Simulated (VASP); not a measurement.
Wanted: the native input for a VASP 6.6.1 run.

- Task: single point
- Functional: LDA
- Potentials or basis: VASP PAW LDA potentials, release 64 (Si)
- Cutoff: 520 eV
- k mesh: 10 × 10 × 10
- Occupations: gaussian, width 0.03 eV
- Spin: no spin polarisation
- Dipole correction: no
- Further INCAR settings: ALGO = Normal; EDIFF = 1e-07; NBANDS = 16

The structure of Si lies in POSCAR:

```
Si
1.0
   -3.3507909355      3.3507909355      1.9656158956
    3.3507909355     -3.3507909355      1.9656158956
    3.3507909355      3.3507909355     -1.9656158956
Si
4
Direct
    0.1788433299      0.1788433299      0.3576866598
    0.8211566701      0.8211566701      0.6423133402
    0.1788433299      0.8211566701      0.0000000000
    0.8211566701      0.1788433299      0.0000000000
```

This isn't the form of Si at room conditions, which is diamond.

The cell isn't the ideal one: strain +0.015 along x and y, +0.030 along z, atoms carried along.

These files were run (other wordings do the same):

INCAR

```
PREC = Accurate ; ENCUT = 520
EDIFF = 1E-7 ; ISMEAR = 0
SIGMA = 0.03 ; LREAL = F
LASPH = T ; NELM = 100
ALGO = Normal ; ISIF = 2
LWAVE = F ; LCHARG = F
GGA = CA ; NBANDS = 16
```

KPOINTS

```
regular mesh
0
Gamma
  10 10 10
```

Potentials or basis: VASP PAW LDA potentials, release 64 (Si).

The run is started by

```bash
$ cat potpaw_LDA.64/Si/POTCAR > POTCAR
$ mpirun -np 1 vasp_std > vasp.out
```

It gave:

```
Pressure               : -4.6 GPa
Largest force          : 0.048 eV/Å
Band gap on the k mesh : 0.15 eV, direct
```

Run time: 100 s on 1 thread of Intel(R) Xeon(R) 6975P-C (Granite Rapids), with other jobs on the host, peak memory 0.24 GiB.
